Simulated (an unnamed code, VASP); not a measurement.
# HfO2: VASP beside the unnamed code

Aim: how closely do two programs agree when they are given the same cell, functional and k mesh? The cell is taken from a series of runs on this material, whose earlier steps may have relaxed, scaled, displaced or heated it; both programs get it as it stands.

Method: plane waves, with VASP 6.6.1 beside it; PBEsol, in the unnamed code.

### Step 1. The structure

It takes space group P4_2/mnm (No. 136, tetragonal). Conventional cell: a = 4.814 Å, b = 4.814 Å, c = 3.205 Å, α = 90.00°, β = 90.00°, γ = 90.00°. Nearest to Hf lie 6 O at 2.08 Å. O has 3 Hf at 2.08 Å nearest. Farther neighbours and most contacts between anions are not listed.

### Step 2. The unnamed code: relaxation of cell and atoms, PBEsol

The unnamed code runs on its PAW soft_1 files.

The relaxed volume is the usual yardstick between codes: in a stiff, nearly cubic crystal its relative difference is about their pressure difference at one cell divided by the bulk modulus.

Contents of input.yaml:

```yaml
crystal:
  lattice:
    - [4.81353299, 0.0, 0.0]
    - [0.0, 4.81353299, 0.0]
    - [0.0, 0.0, 3.20541541]
  atoms:
    - { symbol: Hf, position: [0.0, 0.0, 0.0] }
    - { symbol: Hf, position: [0.5, 0.5, 0.5] }
    - { symbol: O, position: [0.19495512, 0.80504488, 0.5] }
    - { symbol: O, position: [0.30504488, 0.30504488, 0.0] }
    - { symbol: O, position: [0.69495512, 0.69495512, 0.0] }
    - { symbol: O, position: [0.80504488, 0.19495512, 0.5] }
kpoints:
  mp_grid: { grid: [4, 4, 6] }
hamiltonian:
  xc: pbesol
  pseudopotentials: { kind: paw, paw: { folder: soft_1 }, xc_functional: pbe }
scf:
  occupations: { method: gaussian, width: 0.02 }
output:
  forces: true
  stress: true
  eigenvalues: true
basis:
  ecutwfc: 600.0
relax:
  adjacent_minimum: "off"
  f_tol: 0.005
  max_steps: 80
  cell: { stress_tol: 0.05 }
```

Started as:

```sh
$ dft run input.yaml --threads 4 --pin off --max-ram 16384MiB --backend cpu --events-out ev --progress --plain --runs-dir out
```

Numbers of over 12 decimals in the logs are rounded to 6 here.

The log of the run:

```text
Engine: dft, aarch64-unknown-linux-gnu
Pseudopotentials: kind: paw
Pseudopotential: Hf, paw, valence charge 26, recommended cutoff 420 eV (normal), soft_1/Hf.paw
Pseudopotential: O, paw, valence charge 6, recommended cutoff 420 eV (normal), soft_1/O.paw
Functional definition: PBEsol
  exchange = pbesol_x
  correlation = pbesol_c
Crystal: 6 atoms, lattice volume = 74.270 Å³
Basis set: ecut = 600 eV, 2505 PW (Γ), exchange–correlation on 80×80×54 points (8 copies of the dense FFT grid, shifted against one another)
Bands: 46, of which v1, the nominal top of the filled ones, is band 38 counted from 1 (37 counted from 0)
Symmetry: 16 space group operations
Space group: P42/mnm (ITA 136), of the structure as read, at distance tolerance 4.2e-5 Å
k-points: 24 of 96
Non-local potential: Hf, projectors of the file, l = 0: 3, l = 1: 2, l = 2: 2, l = 3: 3
Non-local potential: O, projectors of the file, l = 0: 2, l = 1: 2, l = 2: 1
PAW form: soft (Blöchl's): semilocal exchange-correlation on the pseudo side does not see the compensation charge
PAW frozen core: Hf, regenerated for the run's functional, and the local potential with it (the file was generated under x = pbe(κ = 0.804, μ = 0.219515), c = pbe(β = 0.066725))
PAW frozen core: O, regenerated for the run's functional, and the local potential with it (the file was generated under x = pbe(κ = 0.804, μ = 0.219515), c = pbe(β = 0.066725))
PAW one-centre angular grid: Hf, 590 points (default); XC on 64 Gauss nodes
PAW one-centre angular grid: O, 110 points (default); XC on 64 Gauss nodes
Initial density: superposition of atomic densities (chi_scale 0.1, normalization cell, long waves kept (reshape's long-wave potential 0.00 eV rms))
Initial wavefunctions: pseudopotential atomic-orbital guess
Functional: x = pbesol(κ = 0.804, μ = 0.123457), c = pbesol(β = 0.046)
SCF iter   1: F=—  HF=-33453.338995 eV  |F-HF|=—  |Δ(HF+E_count)|=         —  Δρ=8.85e-2  dr2=4.76e0  ethr=3.10e-3  ⟨swp⟩=5.0  Hψ=3547  notcnv=0
preconditioner: auto → Resta (q_TF=auto, 2.739 Å⁻¹)  ε∞=4.7  [insulator: Δε(μ)=2.945 eV  Ē_g=19.043 eV  σ=0.020 eV  W_gap=1.00  n_scr=30 (ndim 8)  ℏωp=36.6 eV  f_vac=0.004  D(μ)=0.00/eV (n_scr^D=0)  ε∞_Penn≈4.7]
SCF iter   2: F=—  HF=-33452.213098 eV  |F-HF|=—  |Δ(HF+E_count)|=    1.13e0  Δρ=4.06e-2  dr2=1.17e0  ethr=3.10e-3  ⟨swp⟩=2.8  Hψ=2372  notcnv=0  defer=47
SCF iter   3: F=—  HF=-33451.886904 eV  |F-HF|=—  |Δ(HF+E_count)|=   3.26e-1  Δρ=2.18e-2  dr2=3.30e-1  ethr=1.54e-3  ⟨swp⟩=2.0  Hψ=1910  notcnv=0  defer=47
SCF iter   4: F=—  HF=-33451.786059 eV  |F-HF|=—  |Δ(HF+E_count)|=   1.01e-1  Δρ=7.80e-3  dr2=2.99e-2  ethr=4.34e-4  ⟨swp⟩=3.0  Hψ=2268  notcnv=0  defer=43
SCF iter   5: F=—  HF=-33451.805082 eV  |F-HF|=—  |Δ(HF+E_count)|=   1.90e-2  Δρ=3.78e-3  dr2=1.11e-2  ethr=3.93e-5  ⟨swp⟩=2.0  Hψ=1985  notcnv=0  defer=43
SCF iter   6: F=—  HF=-33451.799574 eV  |F-HF|=—  |Δ(HF+E_count)|=   5.51e-3  Δρ=7.84e-4  dr2=3.92e-4  ethr=1.46e-5  ⟨swp⟩=2.1  Hψ=2175  notcnv=0  defer=42
SCF iter   7: F=—  HF=-33451.800333 eV  |F-HF|=—  |Δ(HF+E_count)|=   7.59e-4  Δρ=4.68e-4  dr2=1.29e-4  ethr=5.16e-7  ⟨swp⟩=2.0  Hψ=1974  notcnv=0  defer=42
SCF iter   8: F=—  HF=-33451.800357 eV  |F-HF|=—  |Δ(HF+E_count)|=   2.42e-5  Δρ=6.55e-5  dr2=3.38e-6  ethr=1.70e-7  ⟨swp⟩=2.0  Hψ=1972  notcnv=0  defer=42
SCF iter   9: F=—  HF=-33451.800376 eV  |F-HF|=—  |Δ(HF+E_count)|=   1.92e-5  Δρ=1.17e-5  dr2=1.09e-7  ethr=4.44e-9  ⟨swp⟩=2.8  Hψ=1945  notcnv=0  defer=42
SCF iter  10: F=-33451.800376 eV  HF=-33451.800376 eV  |F-HF|=2.12e-9  |Δ(HF+E_count)|=   8.79e-8  Δρ=1.97e-6  dr2=2.49e-9  ethr=1.32e-10  ⟨swp⟩=10.5  Hψ=4681  notcnv=0
SCF 1 converged in 10 iterations: F = -33451.800376 eV  dr2 = 2.49e-9
  greatest PAW one-centre occupation: 0.999 electrons in one spin orbital (limit 2), on the Hf atom at site 1 (counted from 0), in its partial waves of l = 0
relax step   1: F+E_penalty+E_count = -33451.80037609 eV  Δ(F+E_penalty+E_count) = +0.000e0 eV  max|allowed force component| = 1.151e-2 eV/Å  Δτ_max = 0.0000 Å  P = +1.930 GPa  Ω = 74.270 Å³  (10 SCF iters, dr2 threshold 1.00e-7 eV, accepted)
[...]
relax step   2: F+E_penalty+E_count = -33451.80401430 eV  Δ(F+E_penalty+E_count) = -3.638e-3 eV  max|allowed force component| = 1.926e-2 eV/Å  Δτ_max = 0.0013 Å  P = -0.295 GPa  Ω = 75.012 Å³  energy of the carried Pulay correction = -9.285e-5 eV  (6 SCF iters, dr2 threshold 6.00e-7 eV, accepted)
[...]
relax step   3: F+E_penalty+E_count = -33451.80416597 eV  Δ(F+E_penalty+E_count) = -1.517e-4 eV  max|allowed force component| = 6.086e-4 eV/Å  Δτ_max = 0.0013 Å  P = -0.036 GPa  Ω = 74.920 Å³  energy of the carried Pulay correction = -8.149e-5 eV  (5 SCF iters, dr2 threshold 2.37e-7 eV, accepted)
[...]
relax step   4: F+E_penalty+E_count = -33451.80418379 eV  Δ(F+E_penalty+E_count) = -1.782e-5 eV  max|allowed force component| = 2.085e-3 eV/Å  Δτ_max = 0.0003 Å  P = +0.009 GPa  Ω = 74.911 Å³  energy of the carried Pulay correction = -8.030e-5 eV  (4 SCF iters, dr2 threshold 5.97e-8 eV, accepted)
[...]
relax step   5: F+E_penalty+E_count = -33451.80426318 eV  Δ(F+E_penalty+E_count) = -7.940e-5 eV  max|allowed force component| = 2.088e-3 eV/Å  Δτ_max = 0.0000 Å  P = +0.010 GPa  Ω = 74.911 Å³  stress off target by 1.78e-2 GPa  SCF on the basis re-selected at this cell (its energy is not comparable with the rows above)  (6 SCF iters)
basis re-selected at this cell: Δ(F+E_penalty+E_count) = -7.940e-5 eV, ΔP = +0.000 GPa vs the last step (what re-selecting the basis moved, of the pressure what is left beyond the Pulay correction that the steps carried, after the strain that the cell walked since its last selection, with what the two solves' SCF thresholds leave and, on support functions, any second-order correction that the steps lacked; it is no m [...]
SCF converged after 6 iterations
Free energy (F): -33451.804263 eV
Harris-Foulkes:  -33451.804263 eV  (|F-HF|=7.28e-12)
Internal energy: -33451.804263 eV  (E = F + TS)
E sigma→0 (E₀):  -33451.804263 eV
Fermi energy:    13.244777 eV
--- Per-component energies (eV) ---
  E_band       = -206.967938
  E_kinetic    = 1481.711127
  E_local      = -15494.380459  (includes V_loc(G=0)·N_el)
  E_nonlocal   = 355.033848
  E_hartree    = 7315.663604
  E_xc         = -810.092938
  E_vxc        = -869.689684  (∫ρ·V_xc dr)
  E_paw        = -15788.526863  (= ΣΔE_a)
  E_vpaw       = -310.970700  (= ΣTr[D̂ρ^β])
  E_aug_tail   = 0.000820  (compensation charges beyond the density's cutoff)
  E_ewald      = -10513.856666
  E_core_change = 2.643264  (= ΣΔE_core)
  E_smearing   = -0.000000  (= −TS)
  E_closure    = -0.000000  (closes the sum)
  Σ components = -33451.804263   (vs F -33451.804263, Δ=0.00e0)
--- Forces (eV/Å), atoms counted from 1 ---
  atom   1  Hf     0.00000000     0.00000000     0.00000000
  atom   2  Hf     0.00000000    -0.00000000     0.00000000
  atom   3  O     -0.00208822     0.00208822     0.00000000
  atom   4  O      0.00208822     0.00208822     0.00000000
  atom   5  O     -0.00208822    -0.00208822     0.00000000
  atom   6  O      0.00208822    -0.00208822     0.00000000
  max |Σ_I F_I| component: 8.67e-19 eV/Å
--- Stress (GPa, compression-positive) ---
        0.017825       0.000000       0.000000
        0.000000       0.017825       0.000000
        0.000000       0.000000      -0.006955
  P = ⅓ Tr σ = 0.0096 GPa (0.096 kbar)
--- Band table (eV; the first three rows and the last of 24) ---
  k-point 0: bands = [... 34 lower, 10.6576, 10.9043, 10.9043, 11.2983, 15.1913, 15.3719, 16.4926, 16.8557, ... 4 higher]
  k-point 1: bands = [... 34 lower, 9.7802, 10.5628, 10.5628, 11.1078, 15.7212, 16.1526, 16.3100, 16.8001, ... 4 higher]
  k-point 2: bands = [... 34 lower, 9.7395, 10.2305, 10.2305, 10.3865, 16.2701, 16.5937, 17.0743, 17.0743, ... 4 higher]
  k-point 23: bands = [... 34 lower, 10.2288, 10.2288, 10.8295, 10.8295, 16.3856, 16.3856, 17.0989, 17.0989, ... 4 higher]
--- Relaxed structure (4 steps of the walk, 4 accepted, 1 SCFs on fresh bases) ---
  F+E_penalty+E_count = -33451.80426318 eV   max|allowed force component| = 2.088e-3 eV/Å   (the final SCF, on the basis selected at the relaxed cell)
  cell:  # Å, volume = 74.9109 Å³
    - [4.830655, 0, 0.0]
    - [0, 4.830655, 0.0]
    - [0.0, 0.0, 3.210207]
  atoms:
    - { symbol: Hf, position: [0, 0, 0.0] }
    - { symbol: Hf, position: [0.500000, 0.500000, 0.500000] }
    - { symbol: O, position: [0.194980, 0.805020, 0.500000] }
    - { symbol: O, position: [0.305020, 0.305020, 0.0] }
    - { symbol: O, position: [0.694980, 0.694980, 0.0] }
    - { symbol: O, position: [0.805020, 0.194980, 0.500000] }
```

The job ended after 18 s (4 threads of Arm Neoverse N1, shared host; peak memory 0.52 GiB).

(Part 1 of 2 ends here.)

[Lines on the potential files, build, host, timing and source positions are cut from VASP's logs without a mark.]

[Logs are printed without paths, hosts, clocks, repeated set-up lines and the standing remarks that a program may print on its own settings, such as how far it seeks lower states.]

[Hosts, paths, dates, database ids (printed as entryN), source tags and the programs' standing remarks are cut or masked in the printed files.]

[VASP runs that did not converge can be left out without a line of their own.]
